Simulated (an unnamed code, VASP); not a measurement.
# Al37N36 (start site: Al_i (6-fold void)) in two plane-wave programs, part 2 of 2

Aim: how closely do two programs agree when they are given the same cell, functional and k mesh? Of the first pair: The structure shown is the start of the unnamed-code relaxation below; VASP solves that cell, so the two are compared at the walk's first step.

VASP 6.6.1 and the unnamed code.

So far. Step 3 (VASP: single point, r2SCAN, start cell, pair 1): The run ends at a pressure of -0.68 GPa, with forces up to 20 eV/Å.

### 4. Comparison

Known differences besides the potentials themselves: VASP keeps PBE cores, the unnamed code makes them for the functional; fixed occupations in the unnamed code, narrow Gaussian smearing in VASP; the cutoff is 500 eV in the unnamed code and 580 eV in VASP (PREC = Accurate, projectors in real space). Total energies have different zeros and are not compared.

Forces on 8 of the 73 atoms, those with the largest forces and the largest differences (eV/Å; atoms numbered as in POSCAR):

| atom | unnamed code x, y, z | VASP x, y, z |
| --- | --- | --- |
| Al12 | 3.781, 2.424, 0.054 | 3.771, 2.420, 0.051 |
| Al32 | 9.461, -13.551, -9.479 | 9.457, -13.515, -9.461 |
| Al33 | 7.952, 4.917, 13.629 | 7.964, 4.922, 13.600 |
| Al36 | -7.842, 15.212, -9.838 | -7.825, 15.179, -9.823 |
| Al37 | -7.060, -4.129, 5.189 | -7.106, -4.140, 5.163 |
| N64 | 0.614, -0.104, 0.275 | 0.618, -0.060, 0.257 |
| N67 | -2.455, 2.859, -2.681 | -2.432, 2.818, -2.657 |
| N71 | 2.011, -4.290, -2.224 | 1.997, -4.268, -2.209 |

The forces differ by 11 meV/Å r.m.s., which is 0.4 % of the r.m.s. force of 2.515 eV/Å (both taken over all components). The cell carries a charge of +3 e against a uniform background, so its pressure also hangs on how the neutralising background is counted, and in a defect's cell a gap may be the spacing between its levels.

### 5. The unnamed code: relaxation, r2SCAN

This run makes the geometry at which the two programs are then compared.

The structure compared here is the end of the unnamed-code relaxation.

This is the run of step 2 again, met here at its other cell.

### 6. VASP: single point, r2SCAN, relaxed atoms in a fixed cell, pair 2

The same cell, functional and mesh now go to VASP, with its own data sets.

File INCAR:

```
SYSTEM = Al37N36
PREC = Accurate
ENCUT = 580
EDIFF = 1E-06
NELM = 120
ISMEAR = 0
SIGMA = 0.01
LREAL = Auto
ALGO = Normal
METAGGA = R2SCAN
LASPH = .TRUE.
NELECT = 288
NBANDS = 200
LORBIT = 11
LWAVE = .FALSE.
LCHARG = .FALSE.
ISIF = 2
ISYM = 0
GGA_COMPAT = .FALSE.
EFERMI = MIDGAP
LMIXTAU = .TRUE.
NCORE = 2
```

File POSCAR:

```
Al37N36
1.0
    9.3195655449      0.0000000930      0.0000000000
   -4.6597828449      8.0709804630      0.0000000000
    0.0000000000      0.0000000000      9.9564777200
Al N
37 36
Direct
    0.2243271333      0.1109895595      0.2519705291
    0.1132515741      0.2220400109      0.4966907227
    0.2234164391      0.1118875717      0.7505941890
    0.1130722516      0.2221887030      0.9995905002
    0.2232412145      0.4444808470      0.2486474752
    0.1132688710      0.5570543488      0.4965941341
    0.2178501928      0.4417645846      0.7429715772
    0.1130858141      0.5566278964      0.9996253407
    0.2244038862      0.7789635839      0.2519487196
    0.1155440634      0.8906653284      0.5045654881
    0.2234373512      0.7772535229      0.7505794483
    0.1141671468      0.8899420935      0.0017917173
    0.5563381985      0.1109216160      0.2519632105
    0.4446236576      0.2197631253      0.5045900799
    0.5580623297      0.1118839563      0.7505722706
    0.4453494419      0.2211461867      0.0017802697
    0.5494813492      0.4295307131      0.2627206915
    0.4445991068      0.5551946723      0.5043737472
    0.5568585040      0.4442972497      0.7484636137
    0.4223567137      0.5441477676      0.9775076153
    0.5497964257      0.7854945094      0.2624922421
    0.4446929237      0.8905729240      0.5044757947
    0.5568995105      0.7783785785      0.7485095553
    0.4453795516      0.8899074427      0.0017039097
    0.8908283703      0.1120660690      0.2486125713
    0.7782156959      0.2220130010      0.4965738858
    0.8935248542      0.1174364299      0.7429660133
    0.7786385367      0.2221882627      0.9996401566
    0.8907072429      0.4446020373      0.2485590613
    0.7800447174      0.5552277772      0.5044314546
    0.8935574553      0.4417637253      0.7428818869
    0.7912414696      0.5441029576      0.9768993478
    0.9058331344      0.7858395030      0.2626952614
    0.7800547941      0.8906486696      0.5043815967
    0.8909815238      0.7784227187      0.7484663716
    0.7911592679      0.9129046514      0.9774262635
    0.6686482002      0.6666474631      0.0996424102
    0.2243096961      0.1109885741      0.4413907676
    0.1133325574      0.2219466761      0.1893251350
    0.2232150297      0.1120621354      0.9417181795
    0.1134639931      0.2218085842      0.6863924621
    0.2262759768      0.4462766219      0.4376022519
    0.1132301902      0.5564354174      0.1894252732
    0.2108333907      0.4383993500      0.9341069923
    0.1135030558      0.5569386353      0.6862692777
    0.2243476747      0.7796248864      0.4413360005
    0.1150125375      0.8901338263      0.1913842645
    0.2232399064      0.7774254580      0.9416789100
    0.1125926671      0.8889424601      0.6947676815
    0.5556901704      0.1109786859      0.4413454117
    0.4451165525      0.2202919526      0.1913707912
    0.5579048508      0.1121013493      0.9416855399
    0.4463470976      0.2227035611      0.6947834166
    0.5567041345      0.4444441163      0.4470015222
    0.4581897337      0.5617251843      0.1838952437
    0.5617144249      0.4543291807      0.9464909489
    0.4447961902      0.5550405952      0.6958207041
    0.5568159710      0.7784682168      0.4468015687
    0.4452711454      0.8899601138      0.1913400652
    0.5614330283      0.7738691039      0.9462448871
    0.4463472395      0.8889286648      0.6946433891
    0.8890126889      0.1090271907      0.4375638577
    0.7788244085      0.2220318581      0.1894415334
    0.8969017154      0.1244392566      0.9341172580
    0.7783252056      0.2217627044      0.6862593704
    0.8889938128      0.4463073703      0.4375603828
    0.7737432317      0.5615781010      0.1838853302
    0.8968254359      0.4385240277      0.9340287015
    0.7802055211      0.5550280765      0.6960556069
    0.8908648771      0.7785810929      0.4470043153
    0.7736131253      0.8771301460      0.1838852537
    0.8809672001      0.7735721358      0.9464801732
    0.7802076011      0.8904672923      0.6958617950
```

File KPOINTS:

```
Points of the shifted mesh
1
Reciprocal
 0.2500000000  0.2500000000  0.2500000000 1
```

Potentials, in the order of the species: Al and N (PBE family, release 64).

Command:

```bash
$ mpirun -np 8 vasp_std
```

Numbers of over 12 decimals in the logs are rounded to 6 here.

The program printed:

```text
[banner, memory and clock lines left out]
running    8 mpi-ranks, on    1 nodes
[...]
[... a notice as in an earlier step ...]

 LDA part: xc-table for (None), standard interpolation
 POSCAR, INCAR and KPOINTS ok, starting setup
[...]
entering main loop
       N       E                     dE             d eps       ncg     rms          rms(c)
DAV:   1     0.111665757014E+04    0.11167E+04   -0.14745E+05   400   0.147E+03
DAV:   2    -0.723406680340E+03   -0.18401E+04   -0.17565E+04   488   0.297E+02
DAV:   3    -0.869868131843E+03   -0.14646E+03   -0.14522E+03   496   0.911E+01
DAV:   4    -0.872189487198E+03   -0.23214E+01   -0.23144E+01   472   0.119E+01
DAV:   5    -0.872235203426E+03   -0.45716E-01   -0.45665E-01   496   0.155E+00BRMIX: very serious problems
 the old and the new charge density differ
 old charge density:   291.00000 new  288.00000
    0.529E+01
DAV:   6    -0.747090591270E+03    0.12514E+03   -0.27578E+02   472   0.319E+01    0.237E+01
DAV:   7    -0.721107998787E+03    0.25983E+02   -0.14463E+01   464   0.103E+01    0.135E+01
DAV:   8    -0.747121931164E+03   -0.26014E+02   -0.91827E+00   416   0.966E+00    0.778E+00
DAV:   9    -0.713172375689E+03    0.33950E+02   -0.94197E+00   416   0.838E+00    0.213E+00
[...]
DAV:  25    -0.720746392167E+03    0.22266E-05   -0.37945E-06   392   0.660E-03    0.230E-02
DAV:  26    -0.720746394487E+03   -0.23203E-05   -0.48386E-06   400   0.658E-03    0.655E-03
DAV:  27    -0.720746395244E+03   -0.75677E-06   -0.45914E-07   224   0.242E-03
   1 F= -.72074640E+03 E0= -.72074640E+03  d E =0.000000E+00
```

From OUTCAR (step 6):

```text
  FREE ENERGIE OF THE ION-ELECTRON SYSTEM (eV)
  ---------------------------------------------------
  free  energy   TOTEN  =      -720.7463952442 eV

  energy  without entropy=     -720.7463952442  energy(sigma->0) =     -720.74639524
```

The run ends at a pressure of -4.73 GPa, with forces up to 0.050 eV/Å.

### 7. Comparison

Both answers:

```csv
quantity,unnamed code,VASP,difference
gap on the k mesh (eV),5.625,5.620,+0.005
```

The largest component of a force difference here is 38 meV/Å. A gap on the mesh is an upper bound, since the band edges may lie between its points. The cell carries a charge of +3 e against a uniform background, so its pressure also hangs on how the neutralising background is counted, and in a defect's cell a gap may be the spacing between its levels.

### 8. Results

- r.m.s. force difference (single point, r2SCAN, start cell, pair 1): 0.44 % of the r.m.s. force
- difference in gap on the k mesh (single point, r2SCAN, relaxed atoms in a fixed cell, pair 2): 0.0048 eV
- r.m.s. force difference (single point, r2SCAN, relaxed atoms in a fixed cell, pair 2): 7.5 meV/Å

**Reading.** The r.m.s. force difference is 7.5 meV/Å (single point, r2SCAN, relaxed atoms in a fixed cell, pair 2), within the 12 meV/Å picked in this series as the mark of a large difference. Such differences can come from data sets, numerical settings and the points named under the comparisons, not from the functional's error against experiment.

[Lines on the potential files, build, host, timing and source positions are cut from VASP's logs without a mark.]

[Logs are printed without paths, hosts, clocks, repeated set-up lines and the standing remarks that a program may print on its own settings, such as how far it seeks lower states.]

[Hosts, paths, dates, database ids (printed as entryN), source tags and the programs' standing remarks are cut or masked in the printed files.]

[VASP runs that did not converge can be left out without a line of their own.]
